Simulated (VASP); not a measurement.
# BaAlGe (Amm2) in VASP: further runs

The runs below take BaAlGe through single point, with LDA.

Everything below comes from runs of VASP 6.6.1. Logs are shortened: lines on timing, memory, paths and dates and some standing lists are left out, and cuts for length are marked.

### Step 1. The cell of the first run

Symmetry: Amm2, No. 38, orthorhombic system. The conventional cell has a = 5.228 Å, b = 4.353 Å, c = 7.539 Å, α = 90.00°, β = 90.00°, γ = 90.00°. Within 4.7 Å of Ba (site symmetry mm2) lie 6 Al at 3.55 to 3.79 Å and 6 Ge at 3.55 to 3.79 Å and 6 Ba at 4.35 Å. Within 2.8 Å of Al (site symmetry mm2) lie 3 Ge at 2.06 to 2.77 Å. Within 2.8 Å of Ge (site symmetry mm2) lie 3 Al at 2.06 to 2.77 Å.

### Step 2. Single point, LDA (shortest bond scaled by 0.82)

INCAR reads:

```
SYSTEM = BaAlGe
PREC = Accurate
ENCUT = 520
EDIFF = 1E-6
ISMEAR = -1
SIGMA = 0.05
LREAL = .False.
LASPH = .True.
NELM = 60
ALGO = Normal
ISIF = 2
LWAVE = .False.
LCHARG = .False.
NBANDS = 20
```

KPOINTS reads:

```
Automatic mesh
0
Gamma
  8 8 6
  0 0 0
```

POSCAR reads:

```
BaAlGe
1.0
    4.3526167746      0.0000000000      0.0000000000
   -2.1763083873      3.7694766997      0.0000000000
    0.0000000000      0.0000000000      5.2277673000
Ba Al Ge
1 1 1
Direct
    0.0000000000      0.0000000000      0.0000000000
    0.6366666667      0.2733333333      0.5000000000
    0.3633333333      0.7266666667      0.5000000000
```

Potentials or basis: VASP PAW LDA potentials, release 64 (Ba_sv, Al, Ge_d).

The run is started by

```bash
$ cat potpaw_LDA.64/Ba_sv/POTCAR potpaw_LDA.64/Al/POTCAR potpaw_LDA.64/Ge_d/POTCAR > POTCAR
$ mpirun -np 1 vasp_std > vasp.out
```

OUTCAR:

```text
SYSTEM = BaAlGe
   PREC = Accurate
   ENCUT = 520
   EDIFF = 1E-6
   ISMEAR = -1
   LREAL = .False.
   LASPH = .True.
   NELM = 60
   ISIF = 2

 ion  position               nearest neighbor table
   1  0.000  0.000  0.000-   2 3.55   3 3.55   2 3.55   3 3.55   2 3.55   2 3.55   3 3.55   3 3.55
                             2 3.79   2 3.79   3 3.79   3 3.79
   2  0.637  0.273  0.500-   3 2.06   3 2.77   3 2.77   1 3.55   1 3.55   1 3.55   1 3.55   1 3.79
                             1 3.79
   3  0.363  0.727  0.500-   2 2.06   2 2.77   2 2.77   1 3.55   1 3.55   1 3.55   1 3.55   1 3.79
                             1 3.79

  LATTYP: Found a hexagonal cell.
 ALAT       =     4.3526167746
 C/A-ratio  =     1.2010630778

  Lattice vectors:

 A1 = (   4.3526167746,   0.0000000000,   0.0000000000)
 A2 = (  -2.1763083873,   3.7694766997,   0.0000000000)
 A3 = (   0.0000000000,   0.0000000000,   5.2277673000)

Analysis of symmetry for initial positions (statically):
=====================================================================
 Subroutine PRICEL returns:
 Original cell was already a primitive cell.

 Routine SETGRP: Setting up the symmetry group for a
 hexagonal supercell.

 Subroutine GETGRP returns: Found  4 space group operations
 (whereof  4 operations were pure point group operations)
 out of a pool of 24 trial point group operations.

The static configuration has the point symmetry C_2v.

Analysis of symmetry for dynamics (positions and initial velocities):
=====================================================================
 Subroutine PRICEL returns:
 Original cell was already a primitive cell.

 Routine SETGRP: Setting up the symmetry group for a
 hexagonal supercell.

 Subroutine GETGRP returns: Found  4 space group operations
 (whereof  4 operations were pure point group operations)
 out of a pool of 24 trial point group operations.

The dynamic configuration has the point symmetry C_2v.

 Subroutine INISYM returns: Found  4 space group operations
 (whereof  4 operations are pure point group operations),
 and found     1 'primitive' translations

----------------------------------------------------------------------------------------

                                     Primitive cell

  volume of cell :      85.7724

  direct lattice vectors                    reciprocal lattice vectors
     4.352616775  0.000000000  0.000000000     0.229746852  0.132644407  0.000000000
    -2.176308387  3.769476700  0.000000000     0.000000000  0.265288813  0.000000000
     0.000000000  0.000000000  5.227767300     0.000000000  0.000000000  0.191286249

  length of vectors
     4.352616775  4.352616775  5.227767300     0.265288813  0.265288813  0.191286249

  position of ions in fractional coordinates (direct lattice)
     0.000000000  0.000000000  0.000000000
     0.636666667  0.273333333  0.500000000
     0.363333333  0.726666667  0.500000000

  ion indices of the primitive-cell ions
   primitive index   ion index
                 1           1
                 2           2
                 3           3

----------------------------------------------------------------------------------------

 KPOINTS: Automatic mesh

Automatic generation of k-mesh.
 Grid dimensions read from file:
 generate k-points for:    8    8    6

 Generating k-lattice:

  Cartesian coordinates                     Fractional coordinates (reciprocal lattice)
     0.028718356  0.016580551  0.000000000     0.125000000 -0.000000000  0.000000000
     0.000000000  0.033161102  0.000000000     0.000000000  0.125000000  0.000000000
     0.000000000  0.000000000  0.031881042     0.000000000  0.000000000  0.166666667

  Length of vectors
     0.033161102  0.033161102  0.031881042

  Shift w.r.t. Gamma in fractional coordinates (k-lattice)
     0.000000000  0.000000000  0.000000000

 Subroutine IBZKPT returns following result:
 ===========================================

 Found     84 irreducible k-points:

 Following reciprocal coordinates:
            Coordinates               Weight
  0.000000  0.000000  0.000000      1.000000
  0.125000  0.000000  0.000000      4.000000
  0.000000  0.125000  0.000000      2.000000
  0.250000  0.000000  0.000000      4.000000
  0.000000  0.250000  0.000000      2.000000
  0.375000  0.000000  0.000000      4.000000
[... 16 lines left out ...]
  0.125000  0.000000  0.166667      8.000000
  0.000000  0.125000  0.166667      4.000000
 [... further k-points ...]
   k-points           NKPTS =     84   k-points in BZ     NKDIM =     84   number of bands    NBANDS=     20
   number of dos      NEDOS =    301   number of ions     NIONS =      3
   total plane-waves  NPLWV =  40960
   dimension x,y,z NGX =    32 NGY =   32 NGZ =   40
   dimension x,y,z NGXF=    64 NGYF=   64 NGZF=   80
   ions per type =               1   1   1
   NGX,Y,Z   is equivalent  to a cutoff of  12.22, 12.22, 12.72 a.u.
   NGXF,Y,Z  is equivalent  to a cutoff of  24.44, 24.44, 25.44 a.u.
 SYSTEM =  BaAlGe
   PREC   = accura    normal or accurate (medium, high low for compatibility)
   ISTART =      0    job   : 0-new  1-cont  2-samecut
   ICHARG =      2    charge: 1-file 2-atom 10-const
   ISPIN  =      1    spin polarized calculation?
   LNONCOLLINEAR =      F non collinear calculations
   LSORBIT =      F    spin-orbit coupling
   LASPH  =      T    aspherical Exc in radial PAW
   ENCUT  =  520.0 eV  38.22 Ry    6.18 a.u.   8.09  8.09  9.72*2*pi/ulx,y,z
   NELM   =     60;   NELMIN=  2; NELMDL= -5     # of ELM steps
   EDIFF  = 0.1E-05   stopping-criterion for ELM
   LREAL  =      F    real-space projection
   EDIFFG = 0.1E-04   stopping-criterion for IOM
   NSW    =      0    number of steps for IOM
   IBRION =     -1    ionic relax: 0-MD 1-quasi-New 2-CG
   NFREE  =      0    steps in history (QN), initial steepest desc. (CG)
   ISIF   =      2    stress and relaxation
   ISYM   =      2    0-nonsym 1-usesym 2-fastsym
   POTIM  = 0.5000    time-step for ionic-motion
   TEBEG  =    0.0;   TEEND  =   0.0 temperature during run
   PSTRESS=    0.0 pullay stress
   NELECT =      27.0000    total number of electrons
   NUPDOWN=      -1.0000    fix difference up-down
   EMIN   =  10.00;   EMAX   =-10.00  energy-range for DOS
   EFERMI =   0.00;   METHOD = LEGACY
   ISMEAR =    -1;   SIGMA  =   0.05  broadening in eV -4-tet -1-fermi 0-gaus
   EFERMI_NEDOS =   21; number of points for ismear=-14 and -15
   IALGO  =     38    algorithm
   IMIX   =      4    mixing-type and parameters
     AMIX     =   0.40;   BMIX     =  1.00
     AMIX_MAG =   1.60;   BMIX_MAG =  1.00
  volume/ion in A,a.u.               =      28.59       192.94
  Fermi-wavevector in a.u.,A,eV,Ry     =   1.113645  2.104484 16.874021  1.240206
  Thomas-Fermi vector in A             =   2.250232
   LORBIT       =      0    0 simple, 1 ext, 2 COOP (PROOUT), +10 PAW based schemes
   GGA     = CA    functional components
   LHFCALC =     F    Hartree Fock is set to
   AEXX    =    0.0000 exact exchange contribution
   IVDW    =     0    specifies the selected vdW correction
   LEPSILON=     F    determine dielectric tensor
   LRPA    =     F    only Hartree local field effects (RPA)
 non-spin polarized calculation
  energy-cutoff  :      520.00
  volume of cell :       85.77
 maximum number of plane-waves:      2332
   NGX = 17   NGY = 17   NGZ = 19

 number of electron      27.0000017 magnetization

 Free energy of the ion-electron system (eV)
  ---------------------------------------------------
  ext. energy  EPLUGINS =         0.00000000
  ---------------------------------------------------
  free energy    TOTEN  =       -11.99491601 eV

  energy without entropy =      -11.97710633  energy(sigma->0) =      -11.98601117

 E-fermi :   3.8331     XC(G=0):  -9.4358

 val. band max:        3.8322395067   @ k =   0.3750   0.2500   0.1667
 cond. band min:       3.8339826894   @ k =  -0.2500   0.1250   0.0000
 fundamental gap:      0.0017431827
 Fermi energy:         3.8330757418

 k-point     1 :       0.0000    0.0000    0.0000
  band No.  band energies     occupation
      1     -24.0719      2.00000
      2     -20.6326      2.00000
      3     -20.5629      2.00000
      4     -20.5422      2.00000
      5     -20.4853      2.00000
      6     -20.4841      2.00000
[... 12 lines left out ...]
     19       7.7765      0.00000
     20       7.9015      0.00000

 k-point     2 :       0.1250    0.0000    0.0000
  band No.  band energies     occupation
      1     -24.0658      2.00000
      2     -20.6324      2.00000
      3     -20.5628      2.00000
      4     -20.5423      2.00000
      5     -20.4850      2.00000
      6     -20.4842      2.00000
[... 12 lines left out ...]
     19       7.5001      0.00000
     20       7.6584      0.00000

 k-point     3 :       0.0000    0.1250    0.0000
  band No.  band energies     occupation
      1     -24.0659      2.00000
      2     -20.6323      2.00000
      3     -20.5625      2.00000
      4     -20.5424      2.00000
      5     -20.4853      2.00000
      6     -20.4841      2.00000
[... 12 lines left out ...]
     19       7.1925      0.00000
     20       7.4322      0.00000

 k-point     4 :       0.2500    0.0000    0.0000
  band No.  band energies     occupation
      1     -24.0509      2.00000
      2     -20.6319      2.00000
      3     -20.5626      2.00000
      4     -20.5425      2.00000
      5     -20.4846      2.00000
      6     -20.4844      2.00000
[... 12 lines left out ...]
     19       7.4684      0.00000
     20       8.0032      0.00000

 k-point     5 :       0.0000    0.2500    0.0000
  band No.  band energies     occupation
      1     -24.0513      2.00000
      2     -20.6318      2.00000
      3     -20.5616      2.00000
      4     -20.5428      2.00000
      5     -20.4852      2.00000
      6     -20.4842      2.00000
[... 12 lines left out ...]
     19       6.9335      0.00000
     20       7.6563      0.00000

 k-point     6 :       0.3750    0.0000    0.0000
  band No.  band energies     occupation
      1     -24.0359      2.00000
      2     -20.6315      2.00000
      3     -20.5623      2.00000
      4     -20.5426      2.00000
      5     -20.4849      2.00000
      6     -20.4837      2.00000
[... 12 lines left out ...]
     19       8.4157      0.00000
     20       9.6510      0.00000

 k-point     7 :       0.0000    0.3750    0.0000
  band No.  band energies     occupation
      1     -24.0366      2.00000
      2     -20.6312      2.00000
      3     -20.5607      2.00000
      4     -20.5432      2.00000
      5     -20.4851      2.00000
      6     -20.4844      2.00000
[... 12 lines left out ...]
     19       8.1625      0.00000
     20       9.0613      0.00000
[... 277 lines left out ...]
 k-point    20 :       0.3750    0.2500    0.0000
  band No.  band energies     occupation
      1     -24.0255      2.00000
      2     -20.6311      2.00000
      3     -20.5617      2.00000
      4     -20.5429      2.00000
      5     -20.4850      2.00000
      6     -20.4837      2.00000
[... 12 lines left out ...]
     19       9.1254      0.00000
     20      10.0469      0.00000

 k-point    21 :      -0.2500   -0.3750    0.0000
  band No.  band energies     occupation
      1     -24.0258      2.00000
      2     -20.6310      2.00000
      3     -20.5610      2.00000
      4     -20.5432      2.00000
      5     -20.4848      2.00000
      6     -20.4843      2.00000
[... 12 lines left out ...]
     19       8.4263      0.00000
     20      10.3036      0.00000

 k-point    22 :       0.0000    0.0000    0.1667
  band No.  band energies     occupation
      1     -24.0711      2.00000
      2     -20.6326      2.00000
      3     -20.5629      2.00000
      4     -20.5422      2.00000
      5     -20.4853      2.00000
      6     -20.4841      2.00000
[... 12 lines left out ...]
     19       7.3059      0.00000
     20       8.2686      0.00000

 k-point    23 :       0.1250    0.0000    0.1667
  band No.  band energies     occupation
      1     -24.0650      2.00000
      2     -20.6324      2.00000
      3     -20.5628      2.00000
      4     -20.5423      2.00000
      5     -20.4850      2.00000
      6     -20.4842      2.00000
[... 12 lines left out ...]
     19       7.5264      0.00000
     20       7.8691      0.00000

 k-point    24 :       0.0000    0.1250    0.1667
  band No.  band energies     occupation
      1     -24.0651      2.00000
      2     -20.6323      2.00000
      3     -20.5625      2.00000
      4     -20.5424      2.00000
      5     -20.4852      2.00000
      6     -20.4842      2.00000
[... 12 lines left out ...]
     19       7.6175      0.00000
     20       7.9394      0.00000

 [... further k-points ...]
[... 5 lines left out ...]
  --------------------------------------------------------------------------------------
  -------------------------------------------------------------------------------------
  Total       -1.9583409      7.3571571     -1.7972841      0.0000000      0.0000000      0.0000000
  in kB      -36.5806252    137.4272542    -33.5721821      0.0000000      0.0000000      0.0000000
  external PRESSURE =      22.4248157 kB  Pullay stress =       0.0000000 kB

 VOLUME and BASIS-vectors are now :
 -----------------------------------------------------------------------------
  energy-cutoff  :      520.00
  volume of cell :       85.77
      direct lattice vectors                 reciprocal lattice vectors
     4.352616775  0.000000000  0.000000000     0.229746852  0.132644407  0.000000000
    -2.176308387  3.769476700  0.000000000     0.000000000  0.265288813  0.000000000
     0.000000000  0.000000000  5.227767300     0.000000000  0.000000000  0.191286249

 POSITION                                       TOTAL-FORCE (eV/Angst)
 -----------------------------------------------------------------------------------
      0.00000      0.00000      0.00000         0.000000     -0.029101      0.000000
      2.17631      1.03032      2.61388        -0.000000      6.295525      0.000000
     -0.00000      2.73915      2.61388         0.000000     -6.266423      0.000000
 -----------------------------------------------------------------------------------
    total drift:                                0.000002      0.001165      0.000000

  FREE ENERGIE OF THE ION-ELECTRON SYSTEM (eV)
  ---------------------------------------------------
  free  energy   TOTEN  =       -11.9949160104 eV

  energy  without entropy=      -11.9771063264  energy(sigma->0) =      -11.98601117
```

Wall time 45 s (1 thread of Intel Xeon 6975P-C (Granite Rapids), shared host); peak memory 0.28 GiB.

What came out:

```yaml
Free_energy: -11.9949 eV
Pressure: 2.2 GPa
Largest_force: 6.296 eV/Å
Band_gap_on_the_k_mesh: zero (an odd number of electrons rules out a gap without spin polarisation)
```

Forces on the atoms (eV/Å):
```
Ba   0.000 -0.029  0.000
Al   0.000  6.296  0.000
Ge   0.000 -6.266  0.000
```

Caveat: the cell differs from its parent crystal (shortest bond scaled by 0.82); the stress differs along the axes, from -4 to 14 GPa; spin-orbit coupling is left out, which moves the levels of the heavy elements; forces of over 1 eV/Å act on the atoms, so gaps and moduli don't describe the material at rest.

### Step 3. Single point, LDA (shortest bond scaled by 0.76)

INCAR reads:

```
ALGO = Normal
EDIFF = 1E-7
ENCUT = 520
ISIF = 2
ISMEAR = -1
LASPH = T
LCHARG = F
LREAL = F
LWAVE = F
NBANDS = 20
NELM = 60
PREC = Accurate
SIGMA = 0.05
```

KPOINTS reads:

```
k-points
0
Gamma
  8 8 6
```

POSCAR reads:

```
BaAlGe
1.0
    4.3526167746      0.0000000000      0.0000000000
   -2.1763083873      3.7694766997      0.0000000000
    0.0000000000      0.0000000000      5.2277673000
Ba Al Ge
1 1 1
Direct
    0.0000000000      0.0000000000      0.0000000000
    0.6266666667      0.2533333333      0.5000000000
    0.3733333333      0.7466666667      0.5000000000
```

Potentials or basis: VASP PAW LDA potentials, release 64 (Ba_sv, Al, Ge_d).

The run is started by

```bash
$ cat potpaw_LDA.64/Ba_sv/POTCAR potpaw_LDA.64/Al/POTCAR potpaw_LDA.64/Ge_d/POTCAR > POTCAR
$ mpirun -np 1 vasp_std > vasp.out
```

Run time: 44 s. Hardware: 1 thread of Intel Xeon 6975P-C (Granite Rapids), shared host; peak memory 0.28 GiB.

Results (log left out):

| Item | Value |
| --- | --- |
| Free energy | -10.7301 eV |
| Pressure | 7.1 GPa |
| Largest force | 10.881 eV/Å |
| Band gap on the k mesh | zero (an odd number of electrons rules out a gap without spin polarisation) |

Forces on the atoms (eV/Å):
```
Ba    0.000  -0.052   0.000
Al    0.000  10.881   0.000
Ge    0.000 -10.829   0.000
```

Stress tensor (GPa, compression positive):
```
-3.23  0.00  0.00
 0.00 28.29  0.00
 0.00  0.00 -3.73
```

Levels at points of the mesh, in eV from the Fermi level:
```csv
k point,band 9,band 10,band 11,band 12,band 13,band 14,band 15,band 16,band 17,band 18
"(0.00, 0.00, 0.00)",-12.98,-10.14,-1.89,-1.65,-0.62,-0.09,0.21,1.46,3.19,3.45
"(0.50, 0.00, 0.00)",-13.11,-8.93,-5.05,-2.28,-1.68,-0.93,1.96,2.14,2.80,3.76
"(0.00, 0.50, 0.00)",-13.11,-8.97,-5.62,-1.45,-1.16,-0.13,0.10,2.07,2.56,4.04
"(0.00, 0.00, 0.50)",-12.97,-9.43,-3.64,-1.52,-0.37,0.36,1.52,1.54,2.23,2.30
"(0.50, 0.00, 0.50)",-13.09,-9.27,-4.48,-2.01,-1.45,-0.75,0.17,3.06,3.65,4.87
"(0.00, 0.50, 0.50)",-13.09,-8.71,-5.78,-2.22,-2.07,0.08,1.93,2.76,4.12,5.40
```

Caveat: the cell differs from its parent crystal (shortest bond scaled by 0.76); the stress differs along the axes, from -4 to 28 GPa; spin-orbit coupling is left out, which moves the levels of the heavy elements; forces of over 1 eV/Å act on the atoms, so gaps and moduli don't describe the material at rest.

[end of part 1 of 2]

The gap in the log of VASP goes by the Fermi energy; the results here count the filled bands.